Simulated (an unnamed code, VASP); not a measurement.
# Cross-check of Sb2Se3 (Antimonselite) between VASP and the unnamed code, part 2 of 2

One calculation is typed for both programs; each brings its own data sets. How far apart do they land? The cell is taken from a series of runs on this material, whose earlier steps may have relaxed, scaled, displaced or heated it; both programs get it as it stands.

VASP 6.6.1 and the unnamed code.

So far. Step 2 (VASP: single point, PBE, spin-orbit coupling): The run ends at a pressure of 3.42 GPa, with forces up to 0.48 eV/Å.

### 3. The unnamed code: single point, PBE, spin-orbit coupling

Level of this step: the unnamed code beside VASP: Kohn-Sham DFT, plane waves, PBE, spin-orbit coupling (unnamed code).

The unnamed code runs on its fully relativistic PAW (standard-fr) files.

The same cell, functional, mesh and smearing now go to the unnamed code, which takes its cutoff from its data sets.

Input file input.yaml:

```yaml
crystal:
  lattice:
    - [11.77, 0.0, 0.0]
    - [0.0, 3.962, 0.0]
    - [0.0, 0.0, 11.62]
  atoms:
    - { symbol: Sb, position: [0.0305, 0.25, 0.328] }
    - { symbol: Sb, position: [0.9695, 0.75, 0.672] }
    - { symbol: Sb, position: [0.4695, 0.75, 0.828] }
    - { symbol: Sb, position: [0.5305, 0.25, 0.172] }
    - { symbol: Sb, position: [0.1478, 0.75, 0.0397] }
    - { symbol: Sb, position: [0.8522, 0.25, 0.9603] }
    - { symbol: Sb, position: [0.3522, 0.25, 0.5397] }
    - { symbol: Sb, position: [0.6478, 0.75, 0.4603] }
    - { symbol: Se, position: [0.0534, 0.25, 0.8732] }
    - { symbol: Se, position: [0.9466, 0.75, 0.1268] }
    - { symbol: Se, position: [0.4466, 0.75, 0.3732] }
    - { symbol: Se, position: [0.5534, 0.25, 0.6268] }
    - { symbol: Se, position: [0.1302, 0.75, 0.4434] }
    - { symbol: Se, position: [0.8698, 0.25, 0.5566] }
    - { symbol: Se, position: [0.3698, 0.25, 0.9434] }
    - { symbol: Se, position: [0.6302, 0.75, 0.0566] }
    - { symbol: Se, position: [0.2132, 0.25, 0.1935] }
    - { symbol: Se, position: [0.7868, 0.75, 0.8065] }
    - { symbol: Se, position: [0.2868, 0.75, 0.6935] }
    - { symbol: Se, position: [0.7132, 0.25, 0.3065] }
kpoints:
  mp_grid: { grid: [2, 6, 2] }
  band_path:
    path:
      - [0.0, 0.0, 0.0]
      - [0.5, 0.0, 0.0]
      - [0.5, 0.5, 0.0]
      - [0.0, 0.5, 0.0]
      - [0.0, 0.0, 0.5]
      - [0.5, 0.0, 0.5]
      - [0.5, 0.5, 0.5]
      - [0.0, 0.5, 0.5]
      - [0.0, 0.0, 0.2]
      - [0.0, 0.0, 0.3]
      - [0.0, 0.0, 0.25]
    npoints: 1
hamiltonian:
  xc: pbe
scf:
  occupations: { method: fermi_dirac, width: 0.02 }
  n_extra_bands: 20
magnetization:
  noncollinear: true
  spin_orbit: true
output:
  eigenvalues: true
```

On the command line:

```
> dft run input.yaml --threads 32 --pin off --max-ram 129024MiB --backend cuda --devices 1 --max-vram 157GiB --events-out ev --progress --plain --runs-dir out
```

Numbers of over 12 decimals in the logs are rounded to 6 here.

The log of the run:

```text
scf.n_extra_bands = 20 over 312 filled bands (N_el = 312.0): the run solves 332 bands
GPUs: using 1 of 1 available (devices: 1).
Engine: dft, aarch64-unknown-linux-gnu
Pseudopotentials: kind: paw_fr
Pseudopotential: Sb, paw_fr, valence charge 15, recommended cutoff 420 eV (normal), Sb.paw#standard-fr
Pseudopotential: Se, paw_fr, valence charge 16, recommended cutoff 420 eV (normal), Se.paw#standard-fr
Functional definition: PBE
  parameter kappa = 0.804
  parameter beta = 0.066725
  exchange = pbe_x(kappa = kappa, mu = beta*pi^2/3)
  correlation = pbe_c(beta = beta)
non-collinear run that drives no moment, with spin-orbit: no starting moment large enough to seed its density (crystal.atoms[].spin), no starting occupations that ask for one, no magnetisation constraint and no magnetic field, so the semilocal B_xc is pinned to zero
[...]
Crystal: 20 atoms, lattice volume = 541.872 Å³
Basis set: ecut = 420 eV, 10641 PW (Γ)
Bands: 332, of which v1, the nominal top of the filled ones, is band 312 counted from 1 (311 counted from 0)
Symmetry: 8 space group operations + 8 with time reversal
Magnetic group: BNS 62.442 (UNI 540), of the structure as read, at distance tolerance 8.2e-5 Å
k-points: 16 of 24
Projection manifold: j_resolved (fully-relativistic pseudo-atomic orbitals)
Non-local potential: Sb, projectors of the file, l = 0: 2, l = 1: 4, l = 2: 4, l = 3: 4
Non-local potential: Se, projectors of the file, l = 0: 2, l = 1: 4, l = 2: 6, l = 3: 2
PAW form: soft (Blöchl's): semilocal exchange-correlation on the pseudo side does not see the compensation charge
PAW one-centre angular grid: Sb, 590 points (default); XC on 96 Gauss nodes
PAW one-centre angular grid: Se, 590 points (default); XC on 96 Gauss nodes
Initial density: superposition of atomic densities (chi_scale 0.1, normalization cell, long waves kept (reshape's long-wave potential 0.03 eV rms))
Initial wavefunctions: pseudopotential atomic-orbital guess
[...]
Functional: x = pbe(κ = 0.804, μ = 0.219515), c = pbe(β = 0.066725)
SCF iter   1: F=—  HF=-117531.837037 eV  |F-HF|=—  |Δ(HF+E_count)|=         —  Δρ=2.62e-2  dr2=4.07e0  dr2_m=0.00e0 (ungated)  ethr=3.10e-3  |M|=0.00e0 ∫|m|=0.00e0 μB  |m|>n=0.0e0 m-floor=0.0e0 τ_xc=0.0e0  β_m=0.30  ⟨swp⟩=6.4  Hψ=12114  notcnv=0  defer=2
preconditioner: auto → Resta (q_TF=auto, 2.488 Å⁻¹)  ε∞=6.0  [insulator: Δε(μ)=0.896 eV  Ē_g=7.573 eV  σ=0.020 eV  W_gap=1.00  n_scr=142 (ndim 8)  ℏωp=16.9 eV  f_vac=0.031  D(μ)=0.00/eV (n_scr^D=0)  ε∞_Penn≈6.0]
spin=Noncollinear: Resta preconditioning applied to the charge; magnetization (m_x, m_y, m_z) channels mix plain (no charge-response kernel on spin).
SCF iter   2: F=—  HF=-117531.231601 eV  |F-HF|=—  |Δ(HF+E_count)|=   6.05e-1  Δρ=1.89e-2  dr2=1.85e0  dr2_m=0.00e0 (ungated)  ethr=1.30e-3  |M|=0.00e0 ∫|m|=0.00e0 μB  |m|>n=0.0e0 m-floor=0.0e0 τ_xc=0.0e0  β_m=0.61  ⟨swp⟩=2.0  Hψ=3390  notcnv=0  defer=196
SCF iter   3: F=—  HF=-117530.817245 eV  |F-HF|=—  |Δ(HF+E_count)|=   4.14e-1  Δρ=4.34e-3  dr2=1.00e-1  dr2_m=0.00e0 (ungated)  ethr=5.93e-4  |M|=0.00e0 ∫|m|=0.00e0 μB  |m|>n=0.0e0 m-floor=0.0e0 τ_xc=0.0e0  β_m=0.70  ⟨swp⟩=2.4  Hψ=3787  notcnv=0  defer=196
SCF iter   4: F=—  HF=-117530.819005 eV  |F-HF|=—  |Δ(HF+E_count)|=   1.76e-3  Δρ=1.08e-3  dr2=1.10e-2  dr2_m=0.00e0 (ungated)  ethr=3.21e-5  |M|=0.00e0 ∫|m|=0.00e0 μB  |m|>n=0.0e0 m-floor=0.0e0 τ_xc=0.0e0  β_m=0.71  ⟨swp⟩=2.0  Hψ=5116  notcnv=0  defer=196
SCF iter   5: F=—  HF=-117530.822985 eV  |F-HF|=—  |Δ(HF+E_count)|=   3.98e-3  Δρ=5.46e-4  dr2=2.53e-3  dr2_m=0.00e0 (ungated)  ethr=3.53e-6  |M|=0.00e0 ∫|m|=0.00e0 μB  |m|>n=0.0e0 m-floor=0.0e0 τ_xc=0.0e0  β_m=0.85  ⟨swp⟩=2.0  Hψ=5088  notcnv=0  defer=196
SCF iter   6: F=—  HF=-117530.823461 eV  |F-HF|=—  |Δ(HF+E_count)|=   4.76e-4  Δρ=1.84e-4  dr2=3.48e-4  dr2_m=0.00e0 (ungated)  ethr=8.12e-7  |M|=0.00e0 ∫|m|=0.00e0 μB  |m|>n=0.0e0 m-floor=0.0e0 τ_xc=0.0e0  β_m=0.81  ⟨swp⟩=2.0  Hψ=4890  notcnv=0  defer=196
[...]
SCF 1 converged in 11 iterations: F = -117530.824942 eV  dr2 = 2.12e-8
[...]
SCF converged after 11 iterations
[...]
k-point 15: bands = ["-39.3923", "-39.3923", "-39.3923", "-39.3923", "-39.3923", "-39.3923", "-39.3923", "-39.3923", "-39.3538", "-39.3538", "-39.3538", "-39.3538", "-39.3538", "-39.3538", "-39.3538", "-39.3538", "-39.3142", "-39.3142", "-39.3142", "-39.3142", "-39.3142", "-39.3142", "-39.3142", "-39.3142", "-39.2479", "-39.2479", "-39.2479", "-39.2479", "-39.2479", "-39.2479", "-39.2479", "-39.2479", "-39.2026", " [...]
```

Elapsed: 4.4 s, on 1 × NVIDIA GB200 with 32 threads of Arm Neoverse V2, shared host; peak memory 3.1 GiB.

### 4. Side by side

Known differences besides the potentials themselves: spin-orbit coupling enters by fully relativistic files in the unnamed code and inside the spheres in VASP; the data sets hold 312 valence electrons in the unnamed code (on its fully relativistic PAW (standard-fr) files) and 112 in VASP; the cutoff is 420 eV in the unnamed code and 400 eV in VASP. Total energies have different zeros and are not compared.

The two programs side by side:

```tsv
quantity	unnamed code	VASP	difference
gap on the k mesh (eV)	0.967	0.948	+0.020
```

A gap on the mesh is an upper bound, since the band edges may lie between its points.

### 5. Summary of results

| Quantity | Value |
| --- | --- |
| difference in gap on the k mesh (single point, PBE, spin-orbit coupling) | 0.020 eV |

The difference in gap on the k mesh is 0.020 eV (single point, PBE, spin-orbit coupling), within the 0.08 eV picked in this series as the mark of a large difference. The data sets hold unlike numbers of valence electrons (312 in the unnamed code and 112 in VASP), so part of the differences may come from the potentials. How closely two codes agree says nothing of how well the functional describes the real material.

[Lines on the potential files, build, host, timing and source positions are cut from VASP's logs without a mark.]

[Logs are printed without paths, hosts, clocks, repeated set-up lines and the standing remarks that a program may print on its own settings, such as how far it seeks lower states.]

[Hosts, paths, dates, database ids (printed as entryN), source tags and the programs' standing remarks are cut or masked in the printed files.]

[VASP runs that did not converge can be left out without a line of their own.]
